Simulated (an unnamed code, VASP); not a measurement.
# Cross-check of GaSe between VASP and the unnamed code, part 2 of 2

One calculation is typed for both programs; each brings its own data sets and cutoff. How far apart do they land?

VASP 6.6.1 and the unnamed code.

So far. Step 2 (VASP: band structure, PBE): The run ends at a pressure of 3.04 GPa, with forces up to 1.2 eV/Å.

The database entry behind the starting cell differs from later determinations by our own check (a about 0.4 % short), so it need not match the best structure at ambient conditions.

## 3. The unnamed code: band structure, PBE

Level of this step: the unnamed code beside VASP: Kohn-Sham DFT, plane waves, PBE (unnamed code).

The unnamed code runs on its default PAW (the set named soft_2) files.

The same cell, functional, mesh and smearing now go to the unnamed code, which takes its cutoff from its data sets.

Contents of input.yaml:

```yaml
crystal:
  lattice:
    - [3.742, 0.0, 0.0]
    - [-1.871, 3.240667061, 0.0]
    - [0.0, 0.0, 15.919]
  atoms:
    - { symbol: Ga, position: [0.3333333333, 0.6666666667, 0.177] }
    - { symbol: Ga, position: [0.6666666667, 0.3333333333, 0.677] }
    - { symbol: Ga, position: [0.3333333333, 0.6666666667, 0.323] }
    - { symbol: Ga, position: [0.6666666667, 0.3333333333, 0.823] }
    - { symbol: Se, position: [0.3333333333, 0.6666666667, 0.6] }
    - { symbol: Se, position: [0.6666666667, 0.3333333333, 0.1] }
    - { symbol: Se, position: [0.3333333333, 0.6666666667, 0.9] }
    - { symbol: Se, position: [0.6666666667, 0.3333333333, 0.4] }
hamiltonian:
  xc: pbe
  pseudopotentials: { kind: paw }
kpoints:
  mp_grid: { grid: [6, 6, 1] }
  band_path:
    path:
      - [0.0, 0.0, 0.0]
      - [0.14286, 0.0, 0.0]
      - [0.28571, 0.0, 0.0]
      - [0.5, 0.0, 0.0]
      - [0.47619, 0.04762, 0.0]
      - [0.40476, 0.19048, 0.0]
      - [0.35714, 0.28571, 0.0]
      - [0.28571, 0.28571, 0.0]
      - [0.19048, 0.19048, 0.0]
      - [0.04762, 0.04762, 0.0]
      - [0.0, 0.0, 0.0]
      - [0.0, 0.0, 0.14286]
      - [0.0, 0.0, 0.35714]
      - [0.0, 0.0, 0.5]
      - [0.14286, 0.0, 0.5]
      - [0.28571, 0.0, 0.5]
      - [0.5, 0.0, 0.5]
      - [0.47619, 0.04762, 0.5]
      - [0.40476, 0.19048, 0.5]
      - [0.35714, 0.28571, 0.5]
      - [0.33333, 0.33333, 0.5]
      - [0.19048, 0.19048, 0.5]
      - [0.09524, 0.09524, 0.5]
      - [0.5, 0.0, 0.5]
      - [0.5, 0.0, 0.35714]
      - [0.5, 0.0, 0.14286]
      - [0.5, 0.0, 0.0]
      - [0.33333, 0.33333, 0.14286]
      - [0.33333, 0.33333, 0.28571]
      - [0.33333, 0.33333, 0.5]
    npoints: 1
scf:
  occupations: { method: gaussian, width: 0.01 }
  n_extra_bands: 10
output:
  forces: true
  stress: true
  eigenvalues: true
```

Run with:

```console
$ dft run input.yaml --threads 4 --pin off --max-ram 9216MiB --backend cpu --events-out ev --progress --plain --runs-dir out
```

Numbers of over 12 decimals in the logs are rounded to 6 here.

Output:

```text
scf.n_extra_bands = 10 over 58 filled bands (N_el = 116.0): the run solves 68 bands
Engine: dft, aarch64-unknown-linux-gnu
Pseudopotentials: kind: paw
Pseudopotential: Ga, paw, valence charge 13, recommended cutoff 420 eV (normal), Ga.paw
Pseudopotential: Se, paw, valence charge 16, recommended cutoff 420 eV (normal), Se.paw
Functional definition: PBE
  parameter kappa = 0.804
  parameter beta = 0.066725
  exchange = pbe_x(kappa = kappa, mu = beta*pi^2/3)
  correlation = pbe_c(beta = beta)
Crystal: 8 atoms, lattice volume = 193.043 Å³
Basis set: ecut = 420 eV, 3797 PW (Γ), exchange–correlation on 54×54×216 points (8 copies of the dense FFT grid, shifted against one another)
Bands: 68, of which v1, the nominal top of the filled ones, is band 58 counted from 1 (57 counted from 0)
Symmetry: 24 space group operations
Space group: P63/mmc (ITA 194), of the structure as read, at distance tolerance 5.8e-5 Å
k-points: 7 of 36
Non-local potential: Ga, projectors of the file, l = 0: 2, l = 1: 2, l = 2: 3, l = 3: 1
Non-local potential: Se, projectors of the file, l = 0: 2, l = 1: 2, l = 2: 3, l = 3: 1
PAW form: soft (Blöchl's): semilocal exchange-correlation on the pseudo side does not see the compensation charge
PAW one-centre angular grid: Ga, 590 points (default); XC on 64 Gauss nodes
PAW one-centre angular grid: Se, 590 points (default); XC on 64 Gauss nodes
Initial density: superposition of atomic densities (neutral atoms: chi_scale 0, normalization atom), corrected by the library's trained network
Initial wavefunctions: pseudopotential atomic-orbital guess
Functional: x = pbe(κ = 0.804, μ = 0.219515), c = pbe(β = 0.066725)
SCF iter   1: F=—  HF=-37012.803279 eV  |F-HF|=—  |Δ(HF+E_count)|=         —  Δρ=1.40e-3  dr2=4.49e-3  ethr=1.77e-3  ⟨swp⟩=6.0  Hψ=1731  notcnv=0
preconditioner: auto → Resta (q_TF=auto, 2.506 Å⁻¹)  ε∞=3.7  [insulator: Δε(μ)=1.216 eV  Ē_g=14.166 eV  σ=0.010 eV  W_gap=1.00  n_scr=66 (ndim 8)  ℏωp=23.3 eV  f_vac=0.088  D(μ)=0.00/eV (n_scr^D=0)  ε∞_Penn≈3.7]
SCF iter   2: F=—  HF=-37012.803053 eV  |F-HF|=—  |Δ(HF+E_count)|=   2.26e-4  Δρ=7.52e-4  dr2=8.14e-4  ethr=3.87e-6  ⟨swp⟩=2.1  Hψ=999  notcnv=0  defer=31
SCF iter   3: F=—  HF=-37012.803260 eV  |F-HF|=—  |Δ(HF+E_count)|=   2.07e-4  Δρ=2.27e-4  dr2=1.29e-4  ethr=7.02e-7  ⟨swp⟩=2.0  Hψ=890  notcnv=0  defer=31
SCF iter   4: F=—  HF=-37012.803270 eV  |F-HF|=—  |Δ(HF+E_count)|=   9.36e-6  Δρ=6.61e-5  dr2=8.20e-6  ethr=1.11e-7  ⟨swp⟩=2.0  Hψ=851  notcnv=0  defer=31
SCF iter   5: F=—  HF=-37012.803300 eV  |F-HF|=—  |Δ(HF+E_count)|=   3.01e-5  Δρ=2.70e-5  dr2=1.24e-6  ethr=7.07e-9  ⟨swp⟩=2.0  Hψ=851  notcnv=0  defer=31
SCF iter   6: F=—  HF=-37012.803300 eV  |F-HF|=—  |Δ(HF+E_count)|=   5.42e-7  Δρ=1.47e-5  dr2=4.74e-7  ethr=1.07e-9  ⟨swp⟩=2.0  Hψ=851  notcnv=0  defer=31
SCF iter   7: F=-37012.803301 eV  HF=-37012.803301 eV  |F-HF|=7.25e-8  |Δ(HF+E_count)|=   2.28e-7  Δρ=4.00e-6  dr2=4.29e-8  ethr=8.62e-11  ⟨swp⟩=7.0  Hψ=2149  notcnv=0
SCF 1 converged in 7 iterations: F = -37012.803301 eV  dr2 = 4.29e-8
  greatest PAW one-centre occupation: 1.000 electrons in one spin orbital (limit 2), on the Se atom at site 7 (counted from 0), in its partial waves of l = 2
NSCF: frozen V_eff on 30 k-points
SCF converged after 7 iterations
Free energy (F): -37012.803301 eV
Harris-Foulkes:  -37012.803301 eV  (|F-HF|=7.25e-8)
Internal energy: -37012.803301 eV  (E = F + TS)
E sigma→0 (E₀):  -37012.803301 eV
Fermi energy:    8.021188 eV
--- Per-component energies (eV) ---
  E_band       = -1841.909633
  E_kinetic    = 937.225576
  E_local      = -18706.321721  (includes V_loc(G=0)·N_el)
  E_nonlocal   = -685.381700
  E_hartree    = 9001.441921
  E_xc         = -693.828473
  E_vxc        = -625.261000  (∫ρ·V_xc dr)
  E_paw        = -15598.195478  (= ΣΔE_a)
  E_vpaw       = -765.048387  (= ΣTr[D̂ρ^β])
  E_aug_tail   = -0.002839  (compensation charges beyond the density's cutoff)
  E_ewald      = -11267.740585
  E_smearing   = -0.000000  (= −TS)
  E_closure    = 0.000000  (closes the sum)
  Σ components = -37012.803301   (vs F -37012.803301, Δ=0.00e0)
--- Forces (eV/Å), atoms counted from 1 ---
  atom   1  Ga    -0.00000000     0.00000000    -1.24121623
  atom   2  Ga     0.00000000    -0.00000000    -1.24121623
  atom   3  Ga    -0.00000000     0.00000000     1.24121623
  atom   4  Ga     0.00000000    -0.00000000     1.24121623
  atom   5  Se    -0.00000000    -0.00000000     0.27406563
  atom   6  Se    -0.00000000    -0.00000000     0.27406563
  atom   7  Se     0.00000000     0.00000000    -0.27406563
  atom   8  Se     0.00000000     0.00000000    -0.27406563
  max |Σ_I F_I| component: 1.04e-17 eV/Å
--- Stress (GPa, compression-positive) ---
        2.078459       0.000000       0.000000
        0.000000       2.078459       0.000000
        0.000000       0.000000       4.943494
  P = ⅓ Tr σ = 3.0335 GPa (30.335 kbar)
--- Band table (eV; the first three rows and the last of 7) ---
  k-point 0: bands = [... 54 lower, 6.3693, 6.5103, 6.5103, 7.4146, 8.6277, 9.6476, 9.9227, 9.9996, ... 6 higher]
  k-point 1: bands = [... 54 lower, 5.9793, 6.1622, 6.1901, 7.1028, 9.9121, 9.9692, 10.2520, 10.3147, ... 6 higher]
  k-point 2: bands = [... 54 lower, 5.3698, 5.5844, 5.9159, 6.0501, 8.8338, 9.3222, 9.5523, 9.8161, ... 6 higher]
  k-point 6: bands = [... 54 lower, 5.0995, 5.0995, 5.2586, 5.2586, 8.7612, 9.3640, 10.2668, 10.2668, ... 6 higher]
```

Wall time 3.9 s (4 threads of Arm Neoverse V1, shared host); peak memory 0.66 GiB; 15 s of CPU time.

## 4. Differences

Known differences besides the PAW data sets themselves: the data sets hold 116 valence electrons in the unnamed code (default PAW (the set named soft_2) files) and 76 in VASP; the cutoff is 420 eV in the unnamed code and 430 eV in VASP; VASP leaves aspherical gradient terms in its spheres out (LASPH is not set), the unnamed code keeps them. Total energies have different zeros and are not compared.

Both answers:

| quantity | unnamed code | VASP | difference |
| --- | --- | --- | --- |
| gap over the path points (eV) | 1.213 | 1.184 | +0.029 |

Forces (eV/Å; atoms numbered as in POSCAR):

| atom | unnamed code x, y, z | VASP x, y, z |
| --- | --- | --- |
| Ga1 | 0.000, 0.000, -1.241 | 0.000, 0.000, -1.245 |
| Ga2 | 0.000, 0.000, -1.241 | 0.000, 0.000, -1.245 |
| Ga3 | 0.000, 0.000, 1.241 | 0.000, 0.000, 1.245 |
| Ga4 | 0.000, 0.000, 1.241 | 0.000, 0.000, 1.245 |
| Se5 | 0.000, 0.000, 0.274 | 0.000, 0.000, 0.243 |
| Se6 | 0.000, 0.000, 0.274 | 0.000, 0.000, 0.243 |
| Se7 | 0.000, 0.000, -0.274 | 0.000, 0.000, -0.243 |
| Se8 | 0.000, 0.000, -0.274 | 0.000, 0.000, -0.243 |

Levels at points of the path, from each program's valence-band top (eV; 4 filled, then empty):

| k (reciprocal lattice) | unnamed code | VASP |
| --- | --- | --- |
| 0.000 0.000 0.000 | -1.04 -0.90 -0.90 0.00 1.21 2.23 2.51 | -1.05 -0.91 -0.91 0.00 1.18 2.20 2.48 |
| 0.143 0.000 0.000 | -1.35 -1.23 -1.17 -0.22 2.34 2.76 2.83 | -1.36 -1.24 -1.18 -0.22 2.32 2.75 2.80 |
| 0.286 0.000 0.000 | -1.89 -1.68 -1.27 -1.06 1.62 2.24 2.28 | -1.90 -1.69 -1.27 -1.06 1.60 2.22 2.26 |
| 0.500 0.000 0.000 | -2.30 -2.13 -2.08 -1.92 1.25 1.31 1.93 | -2.31 -2.14 -2.09 -1.92 1.24 1.29 1.91 |
| 0.476 0.048 0.000 | -2.48 -2.19 -2.07 -1.91 1.36 1.41 2.01 | -2.49 -2.20 -2.07 -1.92 1.35 1.40 1.99 |
| 0.405 0.190 0.000 | -2.54 -2.47 -1.99 -1.95 1.81 2.03 2.25 | -2.54 -2.48 -2.00 -1.96 1.80 2.02 2.24 |
| 0.357 0.286 0.000 | -2.48 -2.27 -2.15 -2.07 1.40 1.98 2.71 | -2.48 -2.27 -2.15 -2.07 1.39 1.97 2.70 |
| 0.286 0.286 0.000 | -2.46 -2.46 -1.97 -1.90 1.55 2.10 2.63 | -2.47 -2.46 -1.97 -1.90 1.54 2.08 2.62 |
| 0.190 0.190 0.000 | -2.51 -1.95 -1.27 -1.23 2.37 2.71 2.78 | -2.52 -1.96 -1.27 -1.23 2.36 2.69 2.77 |
| 0.048 0.048 0.000 | -1.18 -1.16 -1.01 -0.07 1.78 2.56 2.93 | -1.19 -1.17 -1.02 -0.07 1.76 2.54 2.91 |

The forces differ by 13 meV/Å r.m.s., which is 2.5 % of the r.m.s. force of 0.52 eV/Å (both taken over all components). Among the levels compared (up to four filled and three empty ones at each point), filled levels agree within 12 meV and empty ones within 30 meV.

## 5. Results

```yaml
difference_in_gap_over_the_path_points_band_structure_pbe: 0.029 eV
r_m_s_force_difference_band_structure_pbe: 2.5 % of the r.m.s. force
```

The r.m.s. force difference is 2.5 % of the r.m.s. force (band structure, PBE), within the 3 % picked in this series as the mark of a large difference. Differences of this kind measure data sets and numerical settings, not the functional's error against experiment.

[Lines on the potential files, build, host, timing and source positions are cut from VASP's logs without a mark.]

[Logs are printed without paths, hosts, clocks, repeated set-up lines and the standing remarks that a program may print on its own settings, such as how far it seeks lower states.]

[Hosts, paths, dates, database ids (printed as entryN), source tags and the programs' standing remarks are cut or masked in the printed files.]
